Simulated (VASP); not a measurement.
# RbPO3 (Pnma): formation energy of a point defect, part 2 of 4

Aim: the formation energy and local structure of a point defect in RbPO3 (Pnma). The start is a computed cell from the Materials Project.

VASP 6.6.1, plane waves and PAW; the level of theory is named at each step.

So far: The host crystal; The host at zero pressure.

### 2. The host at zero pressure (continued)

Level of this step: r2SCAN; plane waves and PAW (Rb_pv, P, O) (VASP).

Relaxation path:

| step | energy less that of the first step (eV) | largest force (eV/Å) | pressure (GPa) | volume (Å³) |
| --- | --- | --- | --- | --- |
| 1 | 0.0000 | 0.0405 | 0.56 | 351.47 |
| 2 | -0.0055 | 0.1142 | -0.04 | 353.99 |
| 3 | -0.0055 | 0.1170 | -0.07 | 354.09 |
| 4 | -0.0094 | 0.1437 | 0.12 | 355.33 |
| 5 | -0.0096 | 0.1533 | 0.15 | 355.52 |
| 6 | -0.0115 | 0.0341 | 0.05 | 356.32 |
| 7 | -0.0116 | 0.0606 | 0.03 | 356.48 |
| 8 | -0.0116 | 0.0708 | 0.03 | 356.53 |
| 9 | -0.0122 | 0.0559 | 0.02 | 356.77 |
| 10 | -0.0133 | 0.0150 | -0.02 | 357.50 |

| conventional cell, symmetrised | before | after | change |
| --- | --- | --- | --- |
| a (Å) | 4.518 | 4.542 | +0.5 % |
| b (Å) | 6.098 | 6.149 | +0.8 % |
| c (Å) | 12.758 | 12.802 | +0.3 % |
| volume (Å³/atom) | 17.57 | 17.88 | +1.7 % |

The atoms that moved most (Å, as changes of fractional coordinates times the final cell):

| atom | dx | dy | dz | length |
| --- | --- | --- | --- | --- |
| O15 | -0.005 | 0.010 | 0.007 | 0.013 |
| O20 | -0.005 | -0.010 | 0.007 | 0.013 |
| O14 | 0.005 | -0.010 | 0.007 | 0.013 |
| O17 | 0.005 | 0.010 | 0.007 | 0.013 |
| O19 | -0.005 | 0.010 | -0.007 | 0.013 |
| O18 | 0.005 | -0.010 | -0.007 | 0.013 |
| O13 | 0.005 | 0.010 | -0.007 | 0.013 |
| O16 | -0.005 | -0.010 | -0.007 | 0.013 |

The relaxed structure:

```
Rb P O
1.0
     4.54158    0.00000    0.00000
     0.00000    6.14894    0.00000
     0.00000    0.00000   12.80174
Rb P O
4 4 12
Direct
  0.22794 0.75000 0.59579
  0.72794 0.75000 0.90421
  0.77206 0.25000 0.40421
  0.27206 0.25000 0.09579
  0.67702 0.25000 0.67543
  0.17702 0.25000 0.82457
  0.32298 0.75000 0.32457
  0.82298 0.75000 0.17543
  0.33645 0.25000 0.71217
  0.83645 0.25000 0.78783
  0.66355 0.75000 0.28783
  0.16355 0.75000 0.21217
  0.26643 0.54142 0.37945
  0.76643 0.95858 0.12055
  0.73357 0.04142 0.62055
  0.23357 0.45858 0.87945
  0.76643 0.54142 0.12055
  0.26643 0.95858 0.37945
  0.23357 0.04142 0.87945
  0.73357 0.45858 0.62055
```

A gap read on the k-mesh alone can miss the band edges.

This step gave:

| Property | Result |
| --- | --- |
| electronic cycles | 93 |
| electrons | 120 |
| free energy (TOTEN) | -212.1696 eV |
| Fermi energy | -1.729 eV |
| labelled metallic, from the levels on this mesh | no |
| gap on the k-mesh | 5.573 eV |
| least direct gap on the k-mesh | 5.575 eV |

The run ended after 10 ionic steps, 0.013 eV below its first step, once forces and stress met EDIFFG = -0.02.

### 3. The host's dielectric tensor, for the charge correction

This step: PBE; plane waves and PAW (Rb_pv, P, O) (VASP 6.6.1).

Charged cells interact with their images through the host's screening, so the correction needs its dielectric constant.

File INCAR:

```
SYSTEM = RbPO3
PREC = Accurate
ENCUT = 400
EDIFF = 1E-08
NELM = 120
ISMEAR = 0
SIGMA = 0.05
LREAL = .FALSE.
ALGO = Normal
GGA = PE
NBANDS = 80
LWAVE = .FALSE.
LCHARG = .FALSE.
KPAR = 4
LEPSILON = .TRUE.
```

File POSCAR:

```
RbPO3
1.0
    4.5415774581      0.0000000000      0.0000000000
    0.0000000000      6.1489439447      0.0000000000
    0.0000000000      0.0000000000     12.8017428293
Rb P O
4 4 12
Direct
    0.2279359898      0.7500000000      0.5957899289
    0.7279359898      0.7500000000      0.9042100711
    0.7720640102      0.2500000000      0.4042100711
    0.2720640102      0.2500000000      0.0957899289
    0.6770231372      0.2500000000      0.6754283966
    0.1770231372      0.2500000000      0.8245716034
    0.3229768628      0.7500000000      0.3245716034
    0.8229768628      0.7500000000      0.1754283966
    0.3364506618      0.2500000000      0.7121706576
    0.8364506618      0.2500000000      0.7878293424
    0.6635493382      0.7500000000      0.2878293424
    0.1635493382      0.7500000000      0.2121706576
    0.2664322744      0.5414189552      0.3794466936
    0.7664322744      0.9585810448      0.1205533064
    0.7335677256      0.0414189552      0.6205533064
    0.2335677256      0.4585810448      0.8794466936
    0.7664322744      0.5414189552      0.1205533064
    0.2664322744      0.9585810448      0.3794466936
    0.2335677256      0.0414189552      0.8794466936
    0.7335677256      0.4585810448      0.6205533064
```

File KPOINTS:

```
Automatic mesh
0
Gamma
5 4 2
0 0 0
```

PAW data sets: Rb_pv, P and O (PBE family, release 64).

On the command line:

```
$ mpirun -np 4 vasp_std
```

Log:

```text
[banner, memory and clock lines left out]
running    4 mpi-ranks, on    1 nodes
 distrk:  each k-point on    1 cores,    4 groups
 distr:  one band on    1 cores,    1 groups

 POSCAR found type information on POSCAR RbP O
 POSCAR found :  3 types and      20 ions
|                                                                             |
|               ----> ADVICE to this user running VASP <----                  |
|                                                                             |
|     You have a (more or less) 'large supercell' and for larger cells it     |
|     might be more efficient to use real-space projection operators.         |
|     Therefore, try LREAL= Auto in the INCAR file.                           |
|     Mind: For very accurate calculation, you might also keep the            |
|     reciprocal projection scheme (i.e. LREAL=.FALSE.).                      |
|                                                                             |

 LDA part: xc-table for (Slater+PW92), standard interpolation
 POSCAR, INCAR and KPOINTS ok, starting setup
 FFT: planning ... GRIDC
 FFT: planning ... GRID_SOFT
 FFT: planning ... GRID
 WAVECAR not read
 entering main loop
       N       E                     dE             d eps       ncg     rms          rms(c)
DAV:   1     0.855648730171E+03    0.85565E+03   -0.49342E+04  2880   0.111E+03
DAV:   2    -0.654436603897E+02   -0.92109E+03   -0.88712E+03  3576   0.308E+02
DAV:   3    -0.147847751510E+03   -0.82404E+02   -0.82039E+02  3448   0.101E+02
DAV:   4    -0.149105677468E+03   -0.12579E+01   -0.12543E+01  3656   0.130E+01
DAV:   5    -0.149127376705E+03   -0.21699E-01   -0.21679E-01  3552   0.159E+00    0.454E+01
DAV:   6    -0.129500714487E+03    0.19627E+02   -0.70096E+01  3448   0.343E+01    0.240E+01
DAV:   7    -0.130035016190E+03   -0.53430E+00   -0.10405E+01  3568   0.100E+01    0.723E+00
DAV:   8    -0.129897140329E+03    0.13788E+00   -0.13280E+00  3432   0.457E+00    0.291E+00
DAV:   9    -0.129868236110E+03    0.28904E-01   -0.23653E-01  3360   0.215E+00    0.936E-01
DAV:  10    -0.129882907954E+03   -0.14672E-01   -0.81703E-02  3608   0.114E+00    0.449E-01
DAV:  11    -0.129882594122E+03    0.31383E-03   -0.11834E-02  3792   0.513E-01    0.161E-01
DAV:  12    -0.129883731977E+03   -0.11379E-02   -0.25676E-03  3160   0.187E-01    0.875E-02
DAV:  13    -0.129883974657E+03   -0.24268E-03   -0.69463E-04  3304   0.113E-01    0.445E-02
DAV:  14    -0.129883963449E+03    0.11207E-04   -0.30207E-04  3520   0.580E-02    0.189E-02
DAV:  15    -0.129883961129E+03    0.23203E-05   -0.31777E-05  3400   0.248E-02    0.555E-03
DAV:  16    -0.129883963354E+03   -0.22251E-05   -0.10058E-05  3304   0.122E-02    0.719E-03
DAV:  17    -0.129883963463E+03   -0.10923E-06   -0.30202E-07  3560   0.225E-03    0.417E-03
DAV:  18    -0.129883963360E+03    0.10389E-06   -0.52177E-07  3472   0.321E-03    0.930E-04
DAV:  19    -0.129883963384E+03   -0.24567E-07   -0.18858E-07  3496   0.175E-03    0.397E-04
DAV:  20    -0.129883963383E+03    0.14679E-08   -0.59567E-09  2024   0.290E-04
   1 F= -.12988396E+03 E0= -.12988396E+03  d E =-.291814E-14
 Linear response reoptimize wavefunctions to high precision
DAV:   1    -0.129883963376E+03    0.63446E-08   -0.46598E-09  1848   0.284E-04
DAV:   2    -0.129883963376E+03   -0.61846E-10   -0.57130E-10  1848   0.871E-05
 Linear response G [H, r] |phi>, progress :
  Direction:   1
       N       E                     dE             d eps       ncg     rms
RMM:   1    -0.467553348293E+03   -0.46755E+03   -0.10088E+02  5334   0.110E+02
RMM:   2    -0.459280900991E+03    0.82724E+01   -0.59541E+01  4860   0.232E+01
RMM:   3    -0.459618550676E+03   -0.33765E+00   -0.14407E+00  5255   0.328E+00
RMM:   4    -0.459644918760E+03   -0.26368E-01   -0.58008E-02  5391   0.629E-01
RMM:   5    -0.459645972397E+03   -0.10536E-02   -0.39437E-03  5411   0.146E-01
RMM:   6    -0.459646047226E+03   -0.74829E-04   -0.40072E-04  5495   0.371E-02
RMM:   7    -0.459646051619E+03   -0.43936E-05   -0.15666E-04  5589   0.131E-02
RMM:   8    -0.459646053029E+03   -0.14098E-05   -0.11909E-04  5547   0.726E-03
RMM:   9    -0.459646052454E+03    0.57536E-06   -0.17921E-04  5456   0.605E-03
RMM:  10    -0.459646053075E+03   -0.62151E-06   -0.12986E-04  5355   0.576E-03
RMM:  11    -0.459646052435E+03    0.64035E-06   -0.17371E-04  5262   0.572E-03
RMM:  12    -0.459646051209E+03    0.12260E-05   -0.13230E-04  5061   0.575E-03
 Linear response G [H, r] |phi>, progress :
  Direction:   2
       N       E                     dE             d eps       ncg     rms
RMM:   1    -0.488378701757E+03   -0.48838E+03   -0.32938E+02  5288   0.112E+02
RMM:   2    -0.460826393267E+03    0.27552E+02   -0.60706E+01  4811   0.236E+01
RMM:   3    -0.461195133428E+03   -0.36874E+00   -0.16041E+00  5169   0.348E+00
RMM:   4    -0.461230027332E+03   -0.34894E-01   -0.58872E-02  5374   0.664E-01
RMM:   5    -0.461230987516E+03   -0.96018E-03   -0.38654E-03  5390   0.146E-01
RMM:   6    -0.461231067603E+03   -0.80088E-04   -0.33166E-04  5490   0.353E-02
RMM:   7    -0.461231064837E+03    0.27661E-05   -0.85645E-05  5593   0.126E-02
RMM:   8    -0.461231064061E+03    0.77666E-06   -0.63294E-05  5562   0.718E-03
RMM:   9    -0.461231065046E+03   -0.98506E-06   -0.72411E-05  5557   0.607E-03
RMM:  10    -0.461231067173E+03   -0.21274E-05   -0.64414E-05  5530   0.582E-03
RMM:  11    -0.461231078736E+03   -0.11563E-04   -0.12022E-04  5421   0.580E-03
RMM:  12    -0.461231075558E+03    0.31782E-05   -0.24973E-04  5330   0.578E-03
 Linear response G [H, r] |phi>, progress :
  Direction:   3
       N       E                     dE             d eps       ncg     rms
RMM:   1    -0.482477061541E+03   -0.48248E+03   -0.27244E+02  5308   0.111E+02
RMM:   2    -0.460370892762E+03    0.22106E+02   -0.55080E+01  4816   0.227E+01
RMM:   3    -0.460715243537E+03   -0.34435E+00   -0.13691E+00  5268   0.334E+00
RMM:   4    -0.460741170795E+03   -0.25927E-01   -0.47907E-02  5389   0.588E-01
RMM:   5    -0.460741868372E+03   -0.69758E-03   -0.36126E-03  5395   0.139E-01
RMM:   6    -0.460741940529E+03   -0.72157E-04   -0.71319E-04  5498   0.344E-02
RMM:   7    -0.460741927371E+03    0.13158E-04   -0.37739E-04  5698   0.126E-02
RMM:   8    -0.460741923013E+03    0.43576E-05   -0.31954E-04  5724   0.722E-03
RMM:   9    -0.460741926136E+03   -0.31230E-05   -0.32032E-04  5680   0.618E-03
RMM:  10    -0.460741928344E+03   -0.22075E-05   -0.99885E-04  5606   0.593E-03
RMM:  11    -0.460741930170E+03   -0.18259E-05   -0.65678E-04  5536   0.590E-03
RMM:  12    -0.460741933612E+03   -0.34424E-05   -0.83766E-05  5383   0.591E-03
 Linear response to external field (no local field effect), progress :
[...]
RMM:   8    -0.147023754009E+01   -0.17991E-09   -0.20118E-07  4475   0.323E-04
RMM:   9    -0.147023754027E+01   -0.18817E-09   -0.20448E-07  4068   0.286E-04
RMM:  10    -0.147023754046E+01   -0.18575E-09   -0.23027E-07  3751   0.279E-04
RMM:  11    -0.147023754010E+01    0.36037E-09   -0.10873E-07  3719   0.279E-04
RMM:  12    -0.147023754071E+01   -0.61236E-09    0.26526E-07  3726   0.281E-04
 change of polarisation eV/A/(eV/A) component  1 :     2.940    -0.010     0.000
 dielectric tensor                  component  1 :     2.488    -0.005     0.000
 Linear response to external field (no local field effect), progress :
  Direction:   2
       N       E                     dE             d eps       ncg     rms          rms(c)
RMM:   1    -0.156053121027E+01   -0.15605E+01   -0.56686E+00  5004   0.392E+00
RMM:   2    -0.157453615491E+01   -0.14005E-01   -0.84762E-02  5172   0.713E-01
RMM:   3    -0.157557355346E+01   -0.10374E-02   -0.17574E-03  5292   0.974E-02
RMM:   4    -0.157561287401E+01   -0.39321E-04   -0.73728E-05  5346   0.188E-02
RMM:   5    -0.157561454847E+01   -0.16745E-05   -0.50338E-06  5353   0.448E-03
RMM:   6    -0.157561466529E+01   -0.11682E-06   -0.59492E-07  5083   0.125E-03
RMM:   7    -0.157561467357E+01   -0.82803E-08   -0.34523E-07  4792   0.538E-04
RMM:   8    -0.157561467465E+01   -0.10840E-08   -0.32878E-07  4490   0.367E-04
RMM:   9    -0.157561467467E+01   -0.21579E-10   -0.32873E-07  4172   0.329E-04
RMM:  10    -0.157561467452E+01    0.15743E-09   -0.34060E-07  3836   0.322E-04
RMM:  11    -0.157561467431E+01    0.20791E-09   -0.38486E-07  3804   0.321E-04
RMM:  12    -0.157561467331E+01    0.99287E-09   -0.55617E-07  3803   0.323E-04
 change of polarisation eV/A/(eV/A) component  2 :    -0.010     3.151     0.000
 dielectric tensor                  component  2 :    -0.005     2.595     0.000
 Linear response to external field (no local field effect), progress :
  Direction:   3
       N       E                     dE             d eps       ncg     rms          rms(c)
RMM:   1    -0.148037647864E+01   -0.14804E+01   -0.52040E+00  5187   0.394E+00
RMM:   2    -0.149923333939E+01   -0.18857E-01   -0.73123E-02  5130   0.697E-01
RMM:   3    -0.150020843026E+01   -0.97509E-03   -0.16367E-03  5263   0.992E-02
RMM:   4    -0.150024549149E+01   -0.37061E-04   -0.76395E-05  5339   0.199E-02
RMM:   5    -0.150024716181E+01   -0.16703E-05   -0.49203E-06  5355   0.480E-03
RMM:   6    -0.150024726358E+01   -0.10177E-06   -0.56569E-07  5116   0.131E-03
RMM:   7    -0.150024727064E+01   -0.70692E-08   -0.29225E-07  4888   0.529E-04
RMM:   8    -0.150024727139E+01   -0.74124E-09   -0.27353E-07  4605   0.342E-04
RMM:   9    -0.150024727158E+01   -0.19854E-09   -0.27166E-07  4276   0.302E-04
RMM:  10    -0.150024727178E+01   -0.19590E-09   -0.25335E-07  3915   0.294E-04
RMM:  11    -0.150024727173E+01    0.53823E-10   -0.66050E-08  3878   0.294E-04
 change of polarisation eV/A/(eV/A) component  3 :     0.000     0.000     3.000
 dielectric tensor                  component  3 :     0.000     0.000     2.519
 Linear response to external field, progress :
  Direction:   1
       N       E                     dE             d eps       ncg     rms          rms(c)
RMM:   1    -0.144671395612E+01   -0.14467E+01   -0.47441E+00  5312   0.383E+00
RMM:   2    -0.146932732483E+01   -0.22613E-01   -0.62248E-02  5228   0.658E-01    0.258E+00
RMM:   3    -0.133474462206E+01    0.13458E+00   -0.25788E-01  5098   0.132E+00    0.126E+00
RMM:   4    -0.134760636230E+01   -0.12862E-01   -0.82240E-02  5174   0.753E-01    0.456E-01
RMM:   5    -0.137211141329E+01   -0.24505E-01   -0.79739E-03  5352   0.251E-01    0.190E-01
RMM:   6    -0.138729180678E+01   -0.15180E-01   -0.21164E-03  5128   0.112E-01    0.355E-02
RMM:   7    -0.138890947306E+01   -0.16177E-02   -0.24270E-04  5373   0.259E-02    0.154E-02
RMM:   8    -0.139016148836E+01   -0.12520E-02   -0.68812E-05  5277   0.128E-02    0.408E-03
RMM:   9    -0.139037345882E+01   -0.21197E-03    0.14475E-05  5274   0.343E-03    0.223E-03
RMM:  10    -0.139047265122E+01   -0.99192E-04    0.39134E-05  5280   0.317E-03    0.114E-03
RMM:  11    -0.139043235596E+01    0.40295E-04    0.30443E-05  5390   0.158E-03    0.681E-04
RMM:  12    -0.139039703576E+01    0.35320E-04    0.26668E-05  5292   0.864E-04    0.247E-04
RMM:  13    -0.139039578673E+01    0.12490E-05    0.27709E-05  5368   0.397E-04    0.927E-05
RMM:  14    -0.139039487710E+01    0.90963E-06    0.24234E-05  5125   0.299E-04    0.402E-05
RMM:  15    -0.139039534489E+01   -0.46779E-06    0.27541E-05  4486   0.251E-04    0.142E-05
RMM:  16    -0.139039565060E+01   -0.30571E-06    0.32028E-05  3857   0.234E-04    0.307E-06
 change of polarisation eV/A/(eV/A) component  1 :     2.581    -0.010     0.000
 dielectric tensor                  component  1 :     2.306    -0.005     0.000
 Linear response to external field, progress :
  Direction:   2
       N       E                     dE             d eps       ncg     rms          rms(c)
RMM:   1    -0.156053121027E+01   -0.15605E+01   -0.56686E+00  5004   0.392E+00
RMM:   2    -0.157453646641E+01   -0.14005E-01   -0.84764E-02  5173   0.713E-01    0.328E+00
RMM:   3    -0.131876172120E+01    0.25577E+00   -0.10510E+00  5059   0.251E+00    0.137E+00
RMM:   4    -0.129970170276E+01    0.19060E-01   -0.66639E-02  5172   0.841E-01    0.657E-01
RMM:   5    -0.132443277282E+01   -0.24731E-01   -0.35255E-02  5284   0.563E-01    0.189E-01
RMM:   6    -0.134183229866E+01   -0.17400E-01   -0.64142E-03  5236   0.195E-01    0.108E-01
RMM:   7    -0.134272196971E+01   -0.88967E-03   -0.11170E-03  5322   0.889E-02    0.298E-02
RMM:   8    -0.134508321990E+01   -0.23613E-02   -0.11661E-04  5123   0.274E-02    0.598E-03
RMM:   9    -0.134505872902E+01    0.24491E-04   -0.21667E-05  5367   0.465E-03    0.298E-03
RMM:  10    -0.134516917787E+01   -0.11045E-03   -0.17347E-05  5212   0.388E-03    0.113E-03
RMM:  11    -0.134516828260E+01    0.89527E-06   -0.11379E-05  5391   0.113E-03    0.259E-04
RMM:  12    -0.134515926456E+01    0.90180E-05   -0.47149E-06  5181   0.509E-04    0.803E-05
RMM:  13    -0.134515871569E+01    0.54887E-06   -0.14844E-06  4765   0.267E-04    0.615E-05
RMM:  14    -0.134515904612E+01   -0.33043E-06   -0.17947E-05  4593   0.264E-04    0.572E-06
 change of polarisation eV/A/(eV/A) component  2 :    -0.011     2.501     0.000
 dielectric tensor                  component  2 :    -0.005     2.266     0.000
 Linear response to external field, progress :
  Direction:   3
       N       E                     dE             d eps       ncg     rms          rms(c)
RMM:   1    -0.148037647864E+01   -0.14804E+01   -0.52040E+00  5187   0.394E+00
RMM:   2    -0.149923361070E+01   -0.18857E-01   -0.73125E-02  5127   0.697E-01    0.283E+00
RMM:   3    -0.129401932233E+01    0.20521E+00   -0.50953E-01  5068   0.187E+00    0.127E+00
RMM:   4    -0.128254394429E+01    0.11475E-01   -0.75561E-02  5302   0.739E-01    0.547E-01
RMM:   5    -0.130647553099E+01   -0.23932E-01   -0.24403E-02  5283   0.418E-01    0.193E-01
RMM:   6    -0.132100101941E+01   -0.14525E-01   -0.35963E-03  5268   0.162E-01    0.651E-02
RMM:   7    -0.132347251523E+01   -0.24715E-02   -0.33400E-04  5288   0.448E-02    0.293E-02
RMM:   8    -0.132520050189E+01   -0.17280E-02   -0.14394E-04  5294   0.289E-02    0.847E-03
RMM:   9    -0.132530437269E+01   -0.10387E-03   -0.39483E-06  5366   0.102E-02    0.547E-03
RMM:  10    -0.132523659231E+01    0.67780E-04   -0.12459E-05  5385   0.478E-03    0.140E-03
RMM:  11    -0.132521796562E+01    0.18627E-04   -0.72869E-06  5394   0.138E-03    0.561E-04
RMM:  12    -0.132519154762E+01    0.26418E-04   -0.69063E-06  5385   0.548E-04    0.140E-04
RMM:  13    -0.132518697911E+01    0.45685E-05   -0.16365E-05  5237   0.318E-04    0.783E-05
RMM:  14    -0.132518570427E+01    0.12748E-05   -0.23227E-05  4824   0.260E-04    0.144E-05
RMM:  15    -0.132518564194E+01    0.62327E-07   -0.12622E-05  3954   0.230E-04    0.831E-06
 change of polarisation eV/A/(eV/A) component  3 :     0.000     0.000     2.457
 dielectric tensor                  component  3 :     0.000     0.000     2.244
 Born effective charges drift removed
```

Elapsed: 11 min, on 4 MPI ranks of Intel Xeon 6975P-C (Granite Rapids), shared host; peak memory 4.1 GiB.

[end of part 2 of 4]

[Lines on the potential files, build, host, timing and source positions are cut from VASP's logs without a mark.]

[Logs are printed without paths, hosts, clocks, repeated set-up lines and the standing remarks that a program may print on its own settings, such as how far it seeks lower states.]

[Hosts, paths, dates, database ids (printed as entryN), source tags and the programs' standing remarks are cut or masked in the printed files.]

[In band tables of VASP the shares of atoms and orbitals are scaled to a sum of 1 inside the atoms' spheres.]

[Runs that stopped without an error message from VASP are left out.]
